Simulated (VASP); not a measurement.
# Sc3Hg (Pmm2) in VASP: further runs

The runs below take Sc3Hg through single point, with PBEsol.

All numbers are computed with VASP 6.6.1; they aren't measurements. Logs are shortened: lines on timing, memory, paths and dates and some standing lists are left out, and cuts for length are marked.

**1. The cell of the first run**

Symmetry: Pmm2, No. 25, orthorhombic system. The conventional cell has a = 4.465 Å, b = 4.465 Å, c = 4.465 Å, α = 90.00°, β = 90.00°, γ = 90.00°. Within 4.1 Å of Sc (site symmetry mm2) lie 8 Sc at 3.12 to 3.19 Å and 4 Hg at 3.16 Å. Within 4.2 Å of Sc (site symmetry mm2) lie 8 Sc at 3.16 Å and 4 Hg at 3.16 Å. Within 4.1 Å of Sc (site symmetry mm2) lie 8 Sc at 3.12 to 3.19 Å and 4 Hg at 3.12 to 3.19 Å. Hg (site symmetry mm2) has 12 Sc at 3.12 to 3.19 Å within 4.1 Å.

**2. Single point, PBEsol**

INCAR reads:

```
SYSTEM = Sc3Hg
PREC = Accurate ; ENCUT = 520
EDIFF = 1E-6 ; ISMEAR = 1
SIGMA = 0.1 ; LREAL = .False.
LASPH = .True. ; NELM = 60
ALGO = Normal ; ISIF = 2
LWAVE = .False. ; LCHARG = .False.
GGA = PS ; NBANDS = 30
```

KPOINTS reads:

```
regular mesh
0
Gamma
  6 6 6
  0 0 0
```

POSCAR reads:

```
Sc3Hg
1.0
    4.4646510000      0.0000000000      0.0000000000
    0.0000000000      4.4646510000      0.0000000000
    0.0000000000      0.0000000000      4.4646510000
Sc Hg
3 1
Direct
    0.0000000000      0.5000000000      0.5000000000
    0.5000000000      0.0000000000      0.5000000000
    0.4888009164      0.5000000000      0.0000000000
    0.0000000000      0.0000000000      0.0000000000
```

Potentials or basis: VASP PAW PBE potentials, release 64 (Sc_sv, Hg).

Run with:

```bash
> cat potpaw_PBE.64/Sc_sv/POTCAR potpaw_PBE.64/Hg/POTCAR > POTCAR
> mpirun -np 1 vasp_std > vasp.out
```

OUTCAR:

```text
SYSTEM = Sc3Hg
   PREC = Accurate
   ENCUT = 520
   EDIFF = 1E-6
   ISMEAR = 1
   LREAL = .False.
   LASPH = .True.
   NELM = 60
   ISIF = 2
   GGA = PS

 ion  position               nearest neighbor table
   1  0.000  0.500  0.500-   3 3.12   3 3.12   4 3.16   2 3.16   4 3.16   2 3.16   4 3.16   4 3.16
                             2 3.16   2 3.16   3 3.19   3 3.19
   2  0.500  0.000  0.500-   1 3.16   4 3.16   4 3.16   1 3.16   1 3.16   4 3.16   4 3.16   1 3.16
                             3 3.16   3 3.16   3 3.16   3 3.16
   3  0.489  0.500  0.000-   1 3.12   4 3.12   1 3.12   4 3.12   2 3.16   2 3.16   2 3.16   2 3.16
                             1 3.19   4 3.19   1 3.19   4 3.19
   4  0.000  0.000  0.000-   3 3.12   3 3.12   1 3.16   1 3.16   2 3.16   1 3.16   2 3.16   1 3.16
                             2 3.16   2 3.16   3 3.19   3 3.19

  LATTYP: Found a simple cubic cell.
 ALAT       =     4.4646510000

  Lattice vectors:

 A1 = (   4.4646510000,   0.0000000000,   0.0000000000)
 A2 = (   0.0000000000,   4.4646510000,   0.0000000000)
 A3 = (   0.0000000000,   0.0000000000,   4.4646510000)

Analysis of symmetry for initial positions (statically):
=====================================================================
 Subroutine PRICEL returns:
 Original cell was already a primitive cell.

 Routine SETGRP: Setting up the symmetry group for a
 simple cubic supercell.

 Subroutine GETGRP returns: Found  4 space group operations
 (whereof  4 operations were pure point group operations)
 out of a pool of 48 trial point group operations.

The static configuration has the point symmetry C_2v.

Analysis of symmetry for dynamics (positions and initial velocities):
=====================================================================
 Subroutine PRICEL returns:
 Original cell was already a primitive cell.

 Routine SETGRP: Setting up the symmetry group for a
 simple cubic supercell.

 Subroutine GETGRP returns: Found  4 space group operations
 (whereof  4 operations were pure point group operations)
 out of a pool of 48 trial point group operations.

The dynamic configuration has the point symmetry C_2v.

 Subroutine INISYM returns: Found  4 space group operations
 (whereof  4 operations are pure point group operations),
 and found     1 'primitive' translations

----------------------------------------------------------------------------------------

                                     Primitive cell

  volume of cell :      88.9944
[... 93 lines left out ...]
   EDIFF  = 0.1E-05   stopping-criterion for ELM
   LREAL  =      F    real-space projection
   EDIFFG = 0.1E-04   stopping-criterion for IOM
   NSW    =      0    number of steps for IOM
   IBRION =     -1    ionic relax: 0-MD 1-quasi-New 2-CG
   NFREE  =      0    steps in history (QN), initial steepest desc. (CG)
   ISIF   =      2    stress and relaxation
   ISYM   =      2    0-nonsym 1-usesym 2-fastsym
   POTIM  = 0.5000    time-step for ionic-motion
   TEBEG  =    0.0;   TEEND  =   0.0 temperature during run
   PSTRESS=    0.0 pullay stress
   NELECT =      45.0000    total number of electrons
   NUPDOWN=      -1.0000    fix difference up-down
   EMIN   =  10.00;   EMAX   =-10.00  energy-range for DOS
   EFERMI =   0.00;   METHOD = LEGACY
   ISMEAR =     1;   SIGMA  =   0.10  broadening in eV -4-tet -1-fermi 0-gaus
   EFERMI_NEDOS =   21; number of points for ismear=-14 and -15
   IALGO  =     38    algorithm
   IMIX   =      4    mixing-type and parameters
     AMIX     =   0.40;   BMIX     =  1.00
     AMIX_MAG =   1.60;   BMIX_MAG =  1.00
  volume/ion in A,a.u.               =      22.25       150.14
  Fermi-wavevector in a.u.,A,eV,Ry     =   1.304242  2.464660 23.144149  1.701047
  Thomas-Fermi vector in A             =   2.435191
   LORBIT       =      0    0 simple, 1 ext, 2 COOP (PROOUT), +10 PAW based schemes
   GGA     = PS    functional components
   LHFCALC =     F    Hartree Fock is set to
   AEXX    =    0.0000 exact exchange contribution
   IVDW    =     0    specifies the selected vdW correction
   LEPSILON=     F    determine dielectric tensor
   LRPA    =     F    only Hartree local field effects (RPA)
 non-spin polarized calculation
 Methfessel and Paxton  Order N= 1 SIGMA  =   0.10
  energy-cutoff  :      520.00
  volume of cell :       88.99
 maximum number of plane-waves:      2440
 NGX is ok and might be reduce to    36
   NGX = 17   NGY = 17   NGZ = 17

 number of electron      44.9999994 magnetization

 Free energy of the ion-electron system (eV)
  ---------------------------------------------------
  ext. energy  EPLUGINS =         0.00000000
  ---------------------------------------------------
  free energy    TOTEN  =       -21.47118420 eV

  energy without entropy =      -21.46634514  energy(sigma->0) =      -21.46957118

 E-fermi :   4.1406     XC(G=0): -10.6591

 val. band max:        4.1397387313   @ k =   0.1667   0.1667   0.5000
 cond. band min:       4.1436408531   @ k =   0.1667   0.5000   0.1667
 fundamental gap:      0.0039021218
 Fermi energy:         4.1405775306

 k-point     1 :       0.0000    0.0000    0.0000
  band No.  band energies     occupation
      1     -45.3218      2.00000
      2     -45.2309      2.00000
      3     -45.2297      2.00000
      4     -24.1936      2.00000
      5     -24.1926      2.00000
      6     -24.1920      2.00000
[... 781 lines left out ...]
     29       5.8913     -0.00000
     30       6.5933      0.00000

 [... further k-points ...]

------------------------ aborting loop because EDIFF is reached ----------------------------------------

  FORCE on cell =-STRESS in cart. coord.  units (eV):
  Direction    XX          YY          ZZ          XY          YZ          ZX
  --------------------------------------------------------------------------------------
  -------------------------------------------------------------------------------------
  Total       -1.4102258     -1.3993642     -1.4084593      0.0000000      0.0000000      0.0000000
  in kB      -25.3884790    -25.1929358    -25.3566760      0.0000000      0.0000000      0.0000000
  external PRESSURE =     -25.3126970 kB  Pullay stress =       0.0000000 kB

 VOLUME and BASIS-vectors are now :
 -----------------------------------------------------------------------------
  energy-cutoff  :      520.00
  volume of cell :       88.99
      direct lattice vectors                 reciprocal lattice vectors
     4.464651000  0.000000000  0.000000000     0.223981673  0.000000000  0.000000000
     0.000000000  4.464651000  0.000000000     0.000000000  0.223981673  0.000000000
     0.000000000  0.000000000  4.464651000     0.000000000  0.000000000  0.223981673

 POSITION                                       TOTAL-FORCE (eV/Angst)
 -----------------------------------------------------------------------------------
      0.00000      2.23233      2.23233        -0.147006      0.000000      0.000000
      2.23233      0.00000      2.23233         0.038201      0.000000      0.000000
      2.18233      2.23233      0.00000         0.161685      0.000000      0.000000
      0.00000      0.00000      0.00000        -0.052880      0.000000      0.000000
 -----------------------------------------------------------------------------------
    total drift:                                0.000125     -0.000000      0.000000

  FREE ENERGIE OF THE ION-ELECTRON SYSTEM (eV)
  ---------------------------------------------------
  free  energy   TOTEN  =       -21.4711841955 eV

  energy  without entropy=      -21.4663451395  energy(sigma->0) =      -21.46957118
```

OSZICAR:

```text
N       E                     dE             d eps       ncg     rms          rms(c)
DAV:   1     0.795017503218E+03    0.79502E+03   -0.20729E+04  3864   0.160E+03
DAV:   2     0.499393426593E+02   -0.74508E+03   -0.73112E+03  4664   0.646E+02
DAV:   3    -0.211241464056E+02   -0.71063E+02   -0.68039E+02  6404   0.233E+02
DAV:   4    -0.241225716910E+02   -0.29984E+01   -0.28927E+01  6248   0.477E+01
DAV:   5    -0.241780147558E+02   -0.55443E-01   -0.54929E-01  6266   0.748E+00    0.109E+01
DAV:   6    -0.217521407453E+02    0.24259E+01   -0.58520E+00  4922   0.222E+01    0.366E+00
DAV:   7    -0.214914192115E+02    0.26072E+00   -0.11332E+00  5240   0.863E+00    0.210E+00
DAV:   8    -0.214742720921E+02    0.17147E-01   -0.80374E-02  5294   0.283E+00    0.373E-01
DAV:   9    -0.214711546228E+02    0.31175E-02   -0.16087E-02  5488   0.117E+00    0.992E-02
DAV:  10    -0.214711616498E+02   -0.70270E-05   -0.13750E-03  6252   0.476E-01    0.749E-02
DAV:  11    -0.214711828057E+02   -0.21156E-04   -0.27478E-04  6208   0.201E-01    0.430E-02
DAV:  12    -0.214711854478E+02   -0.26421E-05   -0.24499E-05  5994   0.555E-02    0.113E-02
DAV:  13    -0.214711841464E+02    0.13014E-05   -0.88576E-06  5128   0.299E-02    0.210E-03
DAV:  14    -0.214711841955E+02   -0.49107E-07   -0.35714E-07  3072   0.102E-02
   1 F= -.21471184E+02 E0= -.21469571E+02  d E =-.483906E-02
```

stdout:

```text
POSCAR found type information on POSCAR ScHg
 POSCAR found :  2 types and       4 ions
 scaLAPACK will be used
 -----------------------------------------------------------------------------
|                                                                             |
|                                                                             |
|     You enforced a specific xc type in the INCAR file but a different       |
|     I HOPE YOU KNOW WHAT YOU ARE DOING!                                     |
|                                                                             |
 -----------------------------------------------------------------------------

 LDA part: xc-table for (Slater+PW92), standard interpolation
 POSCAR, INCAR and KPOINTS ok, starting setup
 FFT: planning ... GRIDC
 FFT: planning ... GRID_SOFT
 FFT: planning ... GRID
 WAVECAR not read
 entering main loop
```

It took 4.2 min on 1 thread of Intel Xeon 8259CL, shared host; peak memory 0.31 GiB.

Results:

```
Free energy            : -21.4712 eV
Pressure               : -2.5 GPa
Largest force          : 0.162 eV/Å
Band gap on the k mesh : zero (an odd number of electrons rules out a gap without spin polarisation)
```

Forces on the atoms (eV/Å):
```
Sc  -0.147  0.000  0.000
Sc   0.038  0.000  0.000
Sc   0.162  0.000  0.000
Hg  -0.053  0.000  0.000
```

Levels at points of the mesh, in eV from the Fermi level:
```csv
k point,band 20,band 21,band 22,band 23,band 24,band 25,band 26,band 27
"(0.00, 0.00, 0.00)",-0.15,-0.15,-0.15,-0.12,-0.11,1.24,1.24,1.24
"(0.50, 0.00, 0.00)",-1.28,-0.51,-0.51,-0.05,0.90,0.98,0.98,1.42
"(0.00, 0.50, 0.00)",-1.28,-0.51,-0.51,-0.05,0.90,0.98,0.98,1.42
"(0.00, 0.00, 0.50)",-1.28,-0.52,-0.51,-0.05,0.90,0.98,0.99,1.42
"(0.50, 0.50, 0.00)",-2.53,-1.35,-0.56,0.05,0.35,0.35,1.27,1.28
"(0.00, 0.50, 0.50)",-2.53,-1.35,-0.55,0.05,0.35,0.36,1.27,1.27
"(0.50, 0.00, 0.50)",-2.53,-1.35,-0.56,0.04,0.35,0.36,1.27,1.27
"(0.50, 0.50, 0.50)",-1.02,-1.02,-0.62,-0.62,-0.62,0.24,1.22,1.22
```

Caveat: the PAW data sets were made with another functional, which shifts forces and pressure a little; spin-orbit coupling is left out, which moves the levels of the heavy elements.

**3. Single point, PBEsol**

INCAR reads:

```
PREC     = Accurate       # precision mode
ENCUT    = 520            # plane-wave cutoff, eV
EDIFF    = 1E-6           # SCF threshold, eV
ISMEAR   = 1              # smearing method
SIGMA    = 0.1            # smearing width, eV
LREAL    = F              # projectors in reciprocal space
LASPH    = T              # aspherical terms in the spheres
NELM     = 100            # most SCF steps
ALGO     = Normal         # electronic algorithm
ISIF     = 2              # what is computed and relaxed
LWAVE    = F              # write WAVECAR
LCHARG   = T              # write CHGCAR
GGA      = PS             # functional
LELF     = T              # ELF
LVHAR    = T            
NBANDS   = 30             # bands
```

KPOINTS reads:

```
regular mesh
0
Gamma
  6 6 6
```

Edit POSCAR of step 2 so:

```diff
@@ -10,3 +10,3 @@
     0.5000000000      0.0000000000      0.5000000000
-    0.4888009164      0.5000000000      0.0000000000
+    0.4944004582      0.5000000000      0.0000000000
     0.0000000000      0.0000000000      0.0000000000
```

Potentials or basis: VASP PAW PBE potentials, release 64 (Sc_sv, Hg).

Run with:

```bash
> cat potpaw_PBE.64/Sc_sv/POTCAR potpaw_PBE.64/Hg/POTCAR > POTCAR
> mpirun -np 1 vasp_std > vasp.out
```

Wall time 4.5 min (1 thread of Intel Xeon 8259CL, shared host); peak memory 0.31 GiB.

The run converged. Its results:

| Item | Value |
| --- | --- |
| Free energy | -21.4742 eV |
| Pressure | -2.5 GPa |
| Largest force | 0.081 eV/Å |
| Band gap on the k mesh | zero (an odd number of electrons rules out a gap without spin polarisation) |

Forces on the atoms (eV/Å):
```
Sc  -0.074  0.000  0.000
Sc   0.019  0.000  0.000
Sc   0.081  0.000  0.000
Hg  -0.026  0.000  0.000
```

Levels at points of the mesh, in eV from the Fermi level:
| k point | band 21 | band 22 | band 23 | band 24 | band 25 | band 26 |
| --- | --- | --- | --- | --- | --- | --- |
| (0.00, 0.00, 0.00) | -0.15 | -0.15 | -0.11 | -0.11 | 1.24 | 1.24 |
| (0.50, 0.00, 0.00) | -0.51 | -0.51 | -0.05 | 0.90 | 0.98 | 0.98 |
| (0.00, 0.50, 0.00) | -0.51 | -0.51 | -0.05 | 0.90 | 0.98 | 0.98 |
| (0.00, 0.00, 0.50) | -0.51 | -0.51 | -0.05 | 0.90 | 0.98 | 0.98 |
| (0.50, 0.50, 0.00) | -1.35 | -0.56 | 0.05 | 0.35 | 0.35 | 1.27 |
| (0.00, 0.50, 0.50) | -1.35 | -0.55 | 0.05 | 0.35 | 0.35 | 1.27 |
| (0.50, 0.00, 0.50) | -1.35 | -0.56 | 0.05 | 0.35 | 0.35 | 1.27 |
| (0.50, 0.50, 0.50) | -1.02 | -0.62 | -0.62 | -0.62 | 0.24 | 1.22 |

Caveat: the PAW data sets were made with another functional, which shifts forces and pressure a little; spin-orbit coupling is left out, which moves the levels of the heavy elements.

**4. Single point, PBEsol**

INCAR reads:

```
PREC = Accurate
ENCUT = 520
EDIFF = 1E-6
ISMEAR = 1
SIGMA = 0.1
LREAL = False
LASPH = True
NELM = 60
ALGO = Normal
ISIF = 2
LWAVE = False
LCHARG = False
GGA = PS
NBANDS = 30
```

KPOINTS reads:

```
Automatic mesh
0
Gamma
  6 6 6
```

Edit POSCAR of step 3 so:

```diff
@@ -10,3 +10,3 @@
     0.5000000000      0.0000000000      0.5000000000
-    0.4944004582      0.5000000000      0.0000000000
+    0.5055995418      0.5000000000      0.0000000000
     0.0000000000      0.0000000000      0.0000000000
```

Run with:

```bash
> cat potpaw_PBE.64/Sc_sv/POTCAR potpaw_PBE.64/Hg/POTCAR > POTCAR
> mpirun -np 1 vasp_std > vasp.out
```

It took 4.1 min on 1 thread of Intel Xeon 8259CL, shared host; peak memory 0.3 GiB.

Results (log left out):

```
Free energy            : -21.4742 eV
Pressure               : -2.5 GPa
Largest force          : 0.081 eV/Å
Band gap on the k mesh : zero (an odd number of electrons rules out a gap without spin polarisation)
```

Forces on the atoms (eV/Å):
```
Sc   0.074  0.000  0.000
Sc  -0.019  0.000  0.000
Sc  -0.081  0.000  0.000
Hg   0.026  0.000  0.000
```

Levels at points of the mesh, in eV from the Fermi level:
```csv
k point,band 19,band 20,band 21,band 22,band 23,band 24,band 25,band 26,band 27,band 28
"(0.00, 0.00, 0.00)",-2.60,-0.15,-0.15,-0.15,-0.11,-0.11,1.24,1.24,1.24,2.54
"(0.50, 0.00, 0.00)",-3.90,-1.28,-0.51,-0.51,-0.05,0.90,0.98,0.98,1.42,1.84
"(0.00, 0.50, 0.00)",-3.90,-1.28,-0.51,-0.51,-0.05,0.90,0.98,0.98,1.42,1.84
"(0.00, 0.00, 0.50)",-3.90,-1.28,-0.51,-0.51,-0.05,0.90,0.98,0.98,1.42,1.84
"(0.50, 0.50, 0.00)",-2.53,-2.53,-1.35,-0.56,0.05,0.35,0.35,1.27,1.27,2.02
"(0.00, 0.50, 0.50)",-2.53,-2.53,-1.35,-0.55,0.05,0.35,0.35,1.27,1.27,2.02
"(0.50, 0.00, 0.50)",-2.53,-2.53,-1.35,-0.56,0.05,0.35,0.35,1.27,1.27,2.02
"(0.50, 0.50, 0.50)",-1.02,-1.02,-1.02,-0.62,-0.62,-0.62,0.24,1.22,1.22,1.22
```

Caveat: the PAW data sets were made with another functional, which shifts forces and pressure a little; spin-orbit coupling is left out, which moves the levels of the heavy elements.

**5. Single point, PBEsol**

INCAR reads:

```
PREC = Accurate ; ENCUT = 520
EDIFF = 1E-6 ; ISMEAR = 1
SIGMA = 0.1 ; LREAL = F
LASPH = T ; NELM = 80
ALGO = Normal ; ISIF = 2
LWAVE = F ; LCHARG = F
GGA = PS ; NBANDS = 30
```

KPOINTS reads:

```
regular mesh
0
Gamma
  6 6 6
```

Edit POSCAR of step 4 so:

```diff
@@ -10,3 +10,3 @@
     0.5000000000      0.0000000000      0.5000000000
-    0.5055995418      0.5000000000      0.0000000000
+    0.5111990836      0.5000000000      0.0000000000
     0.0000000000      0.0000000000      0.0000000000
```

Run with:

```bash
> cat potpaw_PBE.64/Sc_sv/POTCAR potpaw_PBE.64/Hg/POTCAR > POTCAR
> mpirun -np 1 vasp_std > vasp.out
```

Wall time 4.2 min (1 thread of Intel Xeon 8259CL, shared host); peak memory 0.31 GiB.

It converged, with:

```
Free energy            : -21.4712 eV
Pressure               : -2.5 GPa
Largest force          : 0.162 eV/Å
Band gap on the k mesh : zero (an odd number of electrons rules out a gap without spin polarisation)
```

Forces in eV/Å, atoms in the order of the input:
```
Sc   0.147  0.000  0.000
Sc  -0.038  0.000  0.000
Sc  -0.162  0.000  0.000
Hg   0.053  0.000  0.000
```

Levels at points of the mesh, in eV from the Fermi level:
```
           k point  band 20  band 21  band 22  band 23  band 24  band 25  band 26  band 27
(0.00, 0.00, 0.00)    -0.15    -0.15    -0.15    -0.12    -0.11     1.24     1.24     1.24
(0.50, 0.00, 0.00)    -1.28    -0.51    -0.51    -0.05     0.90     0.98     0.98     1.42
(0.00, 0.50, 0.00)    -1.28    -0.51    -0.51    -0.05     0.90     0.98     0.98     1.42
(0.00, 0.00, 0.50)    -1.28    -0.52    -0.51    -0.05     0.90     0.98     0.99     1.42
(0.50, 0.50, 0.00)    -2.53    -1.35    -0.56     0.05     0.35     0.35     1.27     1.28
(0.00, 0.50, 0.50)    -2.53    -1.35    -0.55     0.05     0.35     0.36     1.27     1.27
(0.50, 0.00, 0.50)    -2.53    -1.35    -0.56     0.04     0.35     0.36     1.27     1.27
(0.50, 0.50, 0.50)    -1.02    -1.02    -0.62    -0.62    -0.62     0.24     1.22     1.22
```

Caveat: the PAW data sets were made with another functional, which shifts forces and pressure a little; spin-orbit coupling is left out, which moves the levels of the heavy elements.
